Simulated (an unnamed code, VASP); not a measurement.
**NaH in two plane-wave programs**

Wanted: the spread between two codes on one cell, functional and k mesh. The cell is taken from a series of VASP runs on this material, whose earlier steps may have relaxed, scaled or displaced it; both programs get it as it stands.

Program: the unnamed code. Level of theory: plane waves, with VASP 6.6.1 beside it; relaxation of cell and atoms at LDA. Results are calculated unless marked as measured.

### Step 1. Starting point

The structure is cubic, space group Fm-3m (No. 225). Conventional cell: a = 4.683 Å, b = 4.683 Å, c = 4.683 Å, α = 90.00°, β = 90.00°, γ = 90.00°. Na has 6 H at 2.34 Å nearest. H has 6 Na at 2.34 Å nearest. Farther neighbours are not listed.

Structure file:

```cif
data_structure
_symmetry_space_group_name_H-M 'P 1'
_symmetry_Int_Tables_number 1
_cell_length_a 3.3111
_cell_length_b 3.3111
_cell_length_c 3.3111
_cell_angle_alpha 60.000
_cell_angle_beta 60.000
_cell_angle_gamma 60.000
_cell_volume 25.67
loop_
_atom_site_label
_atom_site_type_symbol
_atom_site_fract_x
_atom_site_fract_y
_atom_site_fract_z
_atom_site_occupancy
Na1 Na 0.00000 0.00000 0.00000 1
H2 H 0.50000 0.50000 0.50000 1
```

### Step 2. The unnamed code: relaxation of cell and atoms, LDA

The unnamed code runs on its default PAW (the set named soft_2) files.

The relaxed volume is the usual yardstick between codes: its relative difference is about their pressure difference at one cell divided by the bulk modulus.

File input.yaml:

```yaml
crystal:
  lattice:
    - [0.0, 2.3413159268, 2.3413159268]
    - [2.3413159268, 0.0, 2.3413159268]
    - [2.3413159268, 2.3413159268, 0.0]
  atoms:
    - { symbol: Na, position: [0.0, 0.0, 0.0] }
    - { symbol: H, position: [0.5, 0.5, 0.5] }
hamiltonian:
  xc: lda
  pseudopotentials: { kind: paw }
kpoints:
  mp_grid: { grid: [8, 8, 8] }
scf:
  occupations: { method: gaussian, width: 0.03 }
relax:
  f_tol: 0.01
  max_steps: 60
  cell: { stress_tol: 0.05 }
output:
  forces: true
  stress: true
```

On the command line:

```sh
dft run input.yaml --threads 4 --pin off --max-ram 9216MiB --backend cpu --events-out ev --progress --plain --runs-dir out
```

Numbers of over 12 decimals in the logs are rounded to 6 here.

Log:

```text
Engine: dft, aarch64-unknown-linux-gnu
Pseudopotentials: kind: paw
Pseudopotential: Na, paw, valence charge 9, recommended cutoff 420 eV (normal), Na.paw
Pseudopotential: H, paw, valence charge 1, recommended cutoff 420 eV (normal), H.paw
Functional definition: SPW92
  exchange = slater_x
  correlation = pw_c
Crystal: 2 atoms, lattice volume = 25.669 Å³
Basis set: ecut = 420 eV, 531 PW (Γ)
Bands: 9, of which v1, the nominal top of the filled ones, is band 5 counted from 1 (4 counted from 0)
Symmetry: 48 space group operations
Space group: Fm-3m (ITA 225), of the structure as read, at distance tolerance 2.9e-5 Å
k-points: 29 of 512
Non-local potential: Na, projectors of the file, l = 0: 3, l = 1: 2, l = 2: 1
Non-local potential: H, projectors of the file, l = 0: 2, l = 1: 1
PAW form: soft (Blöchl's): semilocal exchange-correlation on the pseudo side does not see the compensation charge
PAW frozen core: Na, regenerated for the run's functional, and the local potential with it (the file was generated under x = pbe(κ = 0.804, μ = 0.219515), c = pbe(β = 0.066725))
PAW one-centre angular grid: Na, 110 points (default); XC on 64 Gauss nodes
PAW one-centre angular grid: H, 110 points (default); XC on 64 Gauss nodes
Initial density: superposition of atomic densities (neutral atoms: chi_scale 0, normalization atom), corrected by the library's trained network
Initial wavefunctions: pseudopotential atomic-orbital guess
Functional: x = slater, c = lda
SCF iter   1: F=—  HF=-1482.701130 eV  |F-HF|=—  |Δ(HF+E_count)|=         —  Δρ=1.26e-2  dr2=3.08e-2  ethr=1.77e-3  ⟨swp⟩=5.7  Hψ=1755  notcnv=0
preconditioner: auto → none  [insulator: Δε(μ)=3.384 eV  Ē_g=11.383 eV  σ=0.030 eV  W_gap=1.00  n_scr=8 (ndim 8)  ℏωp=10.4 eV  f_vac=0.000  D(μ)=0.00/eV (n_scr^D=0)  ε∞_Penn≈1.8]
SCF iter   2: F=—  HF=-1482.687734 eV  |F-HF|=—  |Δ(HF+E_count)|=   1.34e-2  Δρ=3.16e-3  dr2=2.28e-3  ethr=3.08e-4  ⟨swp⟩=2.0  Hψ=559  notcnv=0
SCF iter   3: F=—  HF=-1482.686871 eV  |F-HF|=—  |Δ(HF+E_count)|=   8.63e-4  Δρ=1.57e-4  dr2=2.85e-6  ethr=2.28e-5  ⟨swp⟩=2.1  Hψ=329  notcnv=0
SCF iter   4: F=—  HF=-1482.686869 eV  |F-HF|=—  |Δ(HF+E_count)|=   1.47e-6  Δρ=6.48e-5  dr2=2.86e-7  ethr=2.85e-8  ⟨swp⟩=2.1  Hψ=386  notcnv=0
iter 5 did not close the SCF: its close was put off for the readings that it lacked (scf_convergence_deferred on its scf_iter line)
SCF iter   5: F=-1482.686870 eV  HF=-1482.686870 eV  |F-HF|=7.20e-10  |Δ(HF+E_count)|=   3.15e-7  Δρ=7.68e-6  dr2=8.02e-9  ethr=2.86e-9  ⟨swp⟩=2.0  Hψ=293  notcnv=0
SCF iter   6: F=-1482.686870 eV  HF=-1482.686870 eV  |F-HF|=8.19e-12  |Δ(HF+E_count)|=   1.87e-9  Δρ=1.05e-6  dr2=8.33e-11  ethr=8.02e-11  ⟨swp⟩=1.1  Hψ=783  notcnv=0
SCF 1 converged in 6 iterations: F = -1482.686870 eV  dr2 = 8.33e-11
  greatest PAW one-centre occupation: 0.999 electrons in one spin orbital (limit 2), on the Na atom at site 0 (counted from 0), in its partial waves of l = 0
relax step   1: F+E_penalty+E_count = -1482.68686959 eV  Δ(F+E_penalty+E_count) = +0.000e0 eV  max|allowed force component| = 6.060e-31 eV/Å  Δτ_max = 0.0000 Å  P = +0.124 GPa  Ω = 25.669 Å³  (6 SCF iters, dr2 threshold 1.00e-7 eV, accepted)
[...]
relax step   2: F+E_penalty+E_count = -1482.68687004 eV  Δ(F+E_penalty+E_count) = -4.525e-7 eV  max|allowed force component| = 5.752e-32 eV/Å  Δτ_max = 0.0000 Å  P = +0.005 GPa  Ω = 25.779 Å³  energy of the carried Pulay correction = -4.385e-5 eV  (3 SCF iters, dr2 threshold 3.87e-8 eV, accepted)
[...]
relax step   3: F+E_penalty+E_count = -1482.68692137 eV  Δ(F+E_penalty+E_count) = -5.133e-5 eV  max|allowed force component| = 3.842e-31 eV/Å  Δτ_max = 0.0000 Å  P = +0.006 GPa  Ω = 25.779 Å³  stress off target by 6.12e-3 GPa  SCF on the basis re-selected at this cell (its energy is not comparable with the rows above)  (4 SCF iters)
basis re-selected at this cell: Δ(F+E_penalty+E_count) = -5.133e-5 eV, ΔP = +0.001 GPa vs the last step (what re-selecting the basis moved, of the pressure what is left beyond the Pulay correction that the steps carried, after the strain that the cell walked since its last selection, with what the two solves' SCF thresholds leave and, on support functions, any second-order correction that the steps lacked; it is no m [...]
SCF converged after 4 iterations
Free energy (F): -1482.686921 eV
Harris-Foulkes:  -1482.686921 eV  (|F-HF|=2.27e-13)
Internal energy: -1482.686921 eV  (E = F + TS)
E sigma→0 (E₀):  -1482.686921 eV
Fermi energy:    2.973400 eV
--- Per-component energies (eV) ---
  E_band       = -222.414657
  E_kinetic    = 133.917519
  E_local      = -1298.382264  (includes V_loc(G=0)·N_el)
  E_nonlocal   = 118.068173
  E_hartree    = 462.965121
  E_xc         = -47.050304
  E_vxc        = -61.261910  (∫ρ·V_xc dr)
  E_paw        = -244.994046  (= ΣΔE_a)
  E_vpaw       = -40.685358  (= ΣTr[D̂ρ^β])
  E_aug_tail   = -0.001090  (compensation charges beyond the density's cutoff)
  E_ewald      = -607.350918
  E_core_change = 0.140890  (= ΣΔE_core)
  E_smearing   = -0.000000  (= −TS)
  E_closure    = 0.000000  (closes the sum)
  Σ components = -1482.686921   (vs F -1482.686921, Δ=0.00e0)
--- Forces (eV/Å), atoms counted from 1 ---
  atom   1  Na    -0.00000000     0.00000000    -0.00000000
  atom   2  H      0.00000000    -0.00000000     0.00000000
  max |Σ_I F_I| component: 7.11e-31 eV/Å
--- Stress (GPa, compression-positive) ---
        0.006125       0.000000       0.000000
        0.000000       0.006125       0.000000
        0.000000       0.000000       0.006125
  P = ⅓ Tr σ = 0.0061 GPa (0.061 kbar)
--- Relaxed structure (2 steps of the walk, 2 accepted, 1 SCFs on fresh bases) ---
  F+E_penalty+E_count = -1482.68692137 eV   max|allowed force component| = 3.842e-31 eV/Å   (the final SCF, on the basis selected at the relaxed cell)
  cell:  # Å, volume = 25.7792 Å³
    - [0, 2.344659, 2.344659]
    - [2.344659, 0, 2.344659]
    - [2.344659, 2.344659, 0]
  atoms:
    - { symbol: Na, position: [0, 0, 0] }
    - { symbol: H, position: [0.5, 0.5, 0.5] }
```

The job ended after 1.1 s (4 threads of Arm Neoverse N1, shared host; peak memory 0.24 GiB).

### Step 3. VASP: relaxation of cell and atoms, LDA

The same cell, functional (in two slightly different forms), mesh and smearing now go to VASP, with its own data sets and cutoff.

Lines of VASP's logs that name or quote its potential files are left out.

File INCAR:

```
SYSTEM = NaH
PREC = Accurate
ENCUT = 450
EDIFF = 1E-06
NELM = 100
ISMEAR = 0
SIGMA = 0.03
LREAL = .FALSE.
ALGO = Normal
GGA = CA
NBANDS = 10
LORBIT = 11
LWAVE = .FALSE.
LCHARG = .FALSE.
KPAR = 4
IBRION = 2
NSW = 50
ISIF = 3
EDIFFG = -0.006
```

File POSCAR:

```
NaH
1.0
    0.0000000000      2.3413159268      2.3413159268
    2.3413159268      0.0000000000      2.3413159268
    2.3413159268      2.3413159268      0.0000000000
Na H
1 1
Direct
    0.0000000000      0.0000000000      0.0000000000
    0.5000000000      0.5000000000      0.5000000000
```

File KPOINTS:

```
Automatic mesh
0
Gamma
8 8 8
0 0 0
```

The projector-augmented-wave data sets are Na_pv and H (LDA family, release 64).

On the command line:

```sh
mpirun -np 4 vasp_std
```

Log:

```text
[banner, memory and clock lines left out]
running    4 mpi-ranks, on    1 nodes
 distrk:  each k-point on    1 cores,    4 groups
 distr:  one band on    1 cores,    1 groups

 POSCAR found type information on POSCAR NaH
 POSCAR found :  2 types and       2 ions
 LDA part: xc-table for (Slater(with rela. corr.)+CA(PZ))
 , standard interpolation
 POSCAR, INCAR and KPOINTS ok, starting setup
 FFT: planning ... GRIDC
 FFT: planning ... GRID_SOFT
 FFT: planning ... GRID
 WAVECAR not read
 entering main loop
       N       E                     dE             d eps       ncg     rms          rms(c)
DAV:   1     0.281094972348E+02    0.28109E+02   -0.43905E+03   588   0.752E+02
DAV:   2    -0.503179334210E+01   -0.33141E+02   -0.32722E+02   594   0.169E+02
DAV:   3    -0.582858397992E+01   -0.79679E+00   -0.79614E+00   722   0.280E+01
DAV:   4    -0.583278331087E+01   -0.41993E-02   -0.41991E-02   638   0.200E+00
DAV:   5    -0.583282153104E+01   -0.38220E-04   -0.38220E-04   666   0.192E-01    0.309E+00
DAV:   6    -0.550325045561E+01    0.32957E+00   -0.32057E-01   656   0.340E+00    0.144E+00
DAV:   7    -0.540624584390E+01    0.97005E-01   -0.30355E-01   640   0.233E+00    0.304E-01
DAV:   8    -0.540708038532E+01   -0.83454E-03   -0.68908E-03   664   0.108E+00    0.652E-02
DAV:   9    -0.540694557731E+01    0.13481E-03   -0.90948E-04   780   0.361E-01    0.218E-02
DAV:  10    -0.540692544001E+01    0.20137E-04   -0.62715E-05   650   0.509E-02    0.303E-03
DAV:  11    -0.540692590092E+01   -0.46091E-06   -0.17592E-06   632   0.865E-03
   1 F= -.54069259E+01 E0= -.54069259E+01  d E =-.540693E+01
 curvature:   0.00 expect dE= 0.000E+00 dE for cont linesearch  0.000E+00
 trial: gam= 0.00000 g(F)=  0.113E-61 g(S)=  0.524E-04 ort = 0.000E+00 (trialstep = 0.100E+01)
 search vector abs. value=  0.524E-04
 bond charge predicted
       N       E                     dE             d eps       ncg     rms          rms(c)
DAV:   1    -0.540710620015E+01   -0.18076E-03   -0.41091E-03   638   0.113E+00    0.769E-02
DAV:   2    -0.540700426681E+01    0.10193E-03   -0.97685E-05   638   0.179E-01    0.398E-02
DAV:   3    -0.540696738124E+01    0.36886E-04   -0.46325E-05   646   0.119E-01    0.365E-03
DAV:   4    -0.540696520717E+01    0.21741E-05   -0.17540E-06   356   0.239E-02    0.678E-04
DAV:   5    -0.540696511646E+01    0.90715E-07   -0.98808E-08   308   0.478E-03
   2 F= -.54069651E+01 E0= -.54069651E+01  d E =-.392155E-04
 trial-energy change:   -0.000039  1 .order   -0.000036   -0.000052   -0.000020
 step:   1.6066(harm=  1.6066)  dis= 0.00000  next Energy=    -5.406968 (dE=-0.421E-04)
 reached required accuracy - stopping structural energy minimisation
```

OUTCAR, selected parts (step 3):

```text
ion  position               nearest neighbor table
   1  0.000  0.000  0.000-
   2  0.500  0.500  0.500-

  LATTYP: Found a face centered cubic cell.
 ALAT       =     4.6826318536

 Subroutine GETGRP returns: Found 48 space group operations
 (whereof 48 operations were pure point group operations)

The static configuration has the point symmetry O_h .

 Found     29 irreducible k-points:

   k-points           NKPTS =     29   k-points in BZ     NKDIM =     29   number of bands    NBANDS=     10

   dimension x,y,z NGX =    24 NGY =   24 NGZ =   24
   dimension x,y,z NGXF=    48 NGYF=   48 NGZF=   48

   ENCUT  =  450.0 eV  33.07 Ry    5.75 a.u.   5.73  5.73  5.73*2*pi/ulx,y,z

   NELECT =       8.0000    total number of electrons

 k-points in reciprocal lattice and weights: Automatic mesh
   0.00000000  0.00000000  0.00000000       0.002
   0.12500000  0.00000000  0.00000000       0.016
   0.25000000  0.00000000  0.00000000       0.016
   0.37500000  0.00000000  0.00000000       0.016
   0.50000000  0.00000000  0.00000000       0.008
   0.12500000  0.12500000  0.00000000       0.012
   0.25000000  0.12500000  0.00000000       0.047
   0.37500000  0.12500000  0.00000000       0.047
   0.50000000  0.12500000  0.00000000       0.047
[...]
-0.37500000  0.50000000  0.12500000       0.023
  -0.25000000  0.50000000  0.25000000       0.012

 average (electrostatic) potential at core
       1 -47.3472       2 -33.7629

 E-fermi :  -0.6469

 k-point     1 :       0.0000    0.0000    0.0000
  band No.  band energies     occupation
      1     -22.9101      2.00000
      2     -22.9101      2.00000
      3     -22.9101      2.00000
      4      -4.9648      2.00000
      5      10.3790      0.00000
      6      15.0044      0.00000
      7      15.0044      0.00000
      8      15.0044      0.00000
      9      16.2586      0.00000
    ...

 k-point     2 :       0.1250    0.0000    0.0000
  band No.  band energies     occupation
      1     -22.9306      2.00000
      2     -22.9125      2.00000
      3     -22.9125      2.00000
      4      -4.6685      2.00000
      5       9.2919      0.00000
      6      12.4226      0.00000
      7      14.2711      0.00000
      8      14.2711      0.00000
      9      17.1244      0.00000
    ...

 k-point     3 :       0.2500    0.0000    0.0000
  band No.  band energies     occupation
      1     -22.9789      2.00000
      2     -22.9182      2.00000
      3     -22.9182      2.00000
      4      -3.8239      2.00000
      5       6.5627      0.00000
      6      11.0681      0.00000
      7      13.4553      0.00000
      8      13.4553      0.00000
      9      17.0793      0.00000
    ...

  Total       -0.0101599     -0.0101599     -0.0101599      0.0000000     -0.0000000      0.0000000
  in kB       -0.6353845     -0.6353845     -0.6353845      0.0000000     -0.0000000      0.0000000
  external PRESSURE =      -0.6353845 kB  Pullay stress =       0.0000000 kB

  energy-cutoff  :      450.00
  volume of cell :       25.62
      direct lattice vectors                 reciprocal lattice vectors
    -0.000000000  2.339796178  2.339796178    -0.213693827  0.213693827  0.213693827
     2.339796178  0.000000000  2.339796178     0.213693827 -0.213693827  0.213693827
     2.339796178  2.339796178  0.000000000     0.213693827  0.213693827 -0.213693827

 POSITION                                       TOTAL-FORCE (eV/Angst)
 -----------------------------------------------------------------------------------
      0.00000      0.00000      0.00000         0.000000      0.000000      0.000000
      2.33980      2.33980      2.33980         0.000000     -0.000000     -0.000000
 -----------------------------------------------------------------------------------
    total drift:                                0.000000     -0.000000     -0.000000

  FREE ENERGIE OF THE ION-ELECTRON SYSTEM (eV)
  ---------------------------------------------------
  free  energy   TOTEN  =        -5.4069651165 eV

  energy  without entropy=       -5.4069651165  energy(sigma->0) =       -5.40696512

 reached required accuracy - stopping structural energy minimisation

 total charge
# of ion       s       p       d       tot
------------------------------------------
    1        0.073   5.996   0.000   6.069
    2        0.503   0.001   0.000   0.504
--------------------------------------------------
tot          0.576   5.997   0.000   6.573

[... 3 further parts left out ...]
```

### Step 4. Comparison

Known differences besides the potentials themselves: the two LDA forms differ slightly; both relaxations stop at a tolerance, which leaves soft axes loose, and VASP keeps its plane-wave basis; the data sets hold 10 valence electrons in the unnamed code (default PAW (the set named soft_2) files) and 8 in VASP; the cutoff is 420 eV in the unnamed code and 450 eV in VASP; VASP's log shows a relativistic correction to its local exchange, the unnamed code's none; the unnamed code adds a Pulay correction to the stress that steers its cell, VASP none. Total energies have different zeros and are not compared.

Compared:

| quantity | unnamed code | VASP | difference |
| --- | --- | --- | --- |
| volume (Å³) | 25.78 | 25.62 | +0.62 % |
| edge a after relaxation, in the typed setting (Å) | 3.316 | 3.309 | +0.21 % |

The walks stopped with 0.01 GPa left in the unnamed code and -0.06 GPa in VASP; each walk ends within a tolerance, so the volume difference is uncertain by about these residues over the bulk modulus, most in soft cells.

### Step 5. Summary of results

```yaml
difference_in_volume_relaxation_of_cell_and_atoms_lda: 0.62 %
```

In words: The difference in volume is 0.62 % (relaxation of cell and atoms, LDA), within the 1.2 % picked in this series as the mark of a large difference, as far as the stopping tolerances let one tell. How closely two codes agree says nothing of how well the functional describes the real material.

[Lines on the potential files, build, host, timing and source positions are cut from VASP's logs without a mark.]

[Logs are printed without paths, hosts, clocks, repeated set-up lines and the standing remarks that a program may print on its own settings, such as how far it seeks lower states.]

[Hosts, paths, dates, database ids (printed as entryN), source tags and the programs' standing remarks are cut or masked in the printed files.]
